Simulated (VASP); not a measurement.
ScF3, 4 atoms in the cell. It takes space group Pm-3m (No. 221, cubic). Conventional cell: a = 4.012 Å, b = 4.012 Å, c = 4.012 Å, α = 90.00°, β = 90.00°, γ = 90.00°. Sc (site symmetry m-3m) has 6 F at 2.01 Å as nearest neighbours. F (site symmetry 4/mmm) is surrounded by 2 Sc at 2.01 Å. 

```yaml
Program: VASP 6.6.1
Task: relaxation of cell and atoms
Functional: vdW-DF-cx
Potentials_or_basis: VASP PAW PBE potentials, release 64 (Sc_sv, F)
Cutoff: 600 eV
k_mesh: 7 × 7 × 7
Occupations: fermi-dirac, width 0.05 eV
Spin: no spin polarisation
Further_INCAR_settings: ALGO = Normal; EDIFF = 1e-06; IBRION = 2; EDIFFG = -0.02; NSW = 60; ISIF = 3
```

Potentials or basis: VASP PAW PBE potentials, release 64 (Sc_sv, F).

Launch:

```sh
$ cat potpaw_PBE.64/Sc_sv/POTCAR potpaw_PBE.64/F/POTCAR > POTCAR
$ mpirun -np 1 vasp_std > vasp.out
```

Hardware: 1 thread of Intel(R) Xeon(R) Platinum 8488C (Sapphire Rapids), on a shared host.

Problem. Estimate the wall time of this run.

Solution. Wall time 99 s on 1 thread of Intel(R) Xeon(R) Platinum 8488C (Sapphire Rapids) (shared host), peak memory 0.4 GiB. Counts: scf iterations 29, k points 20, ion steps 3.
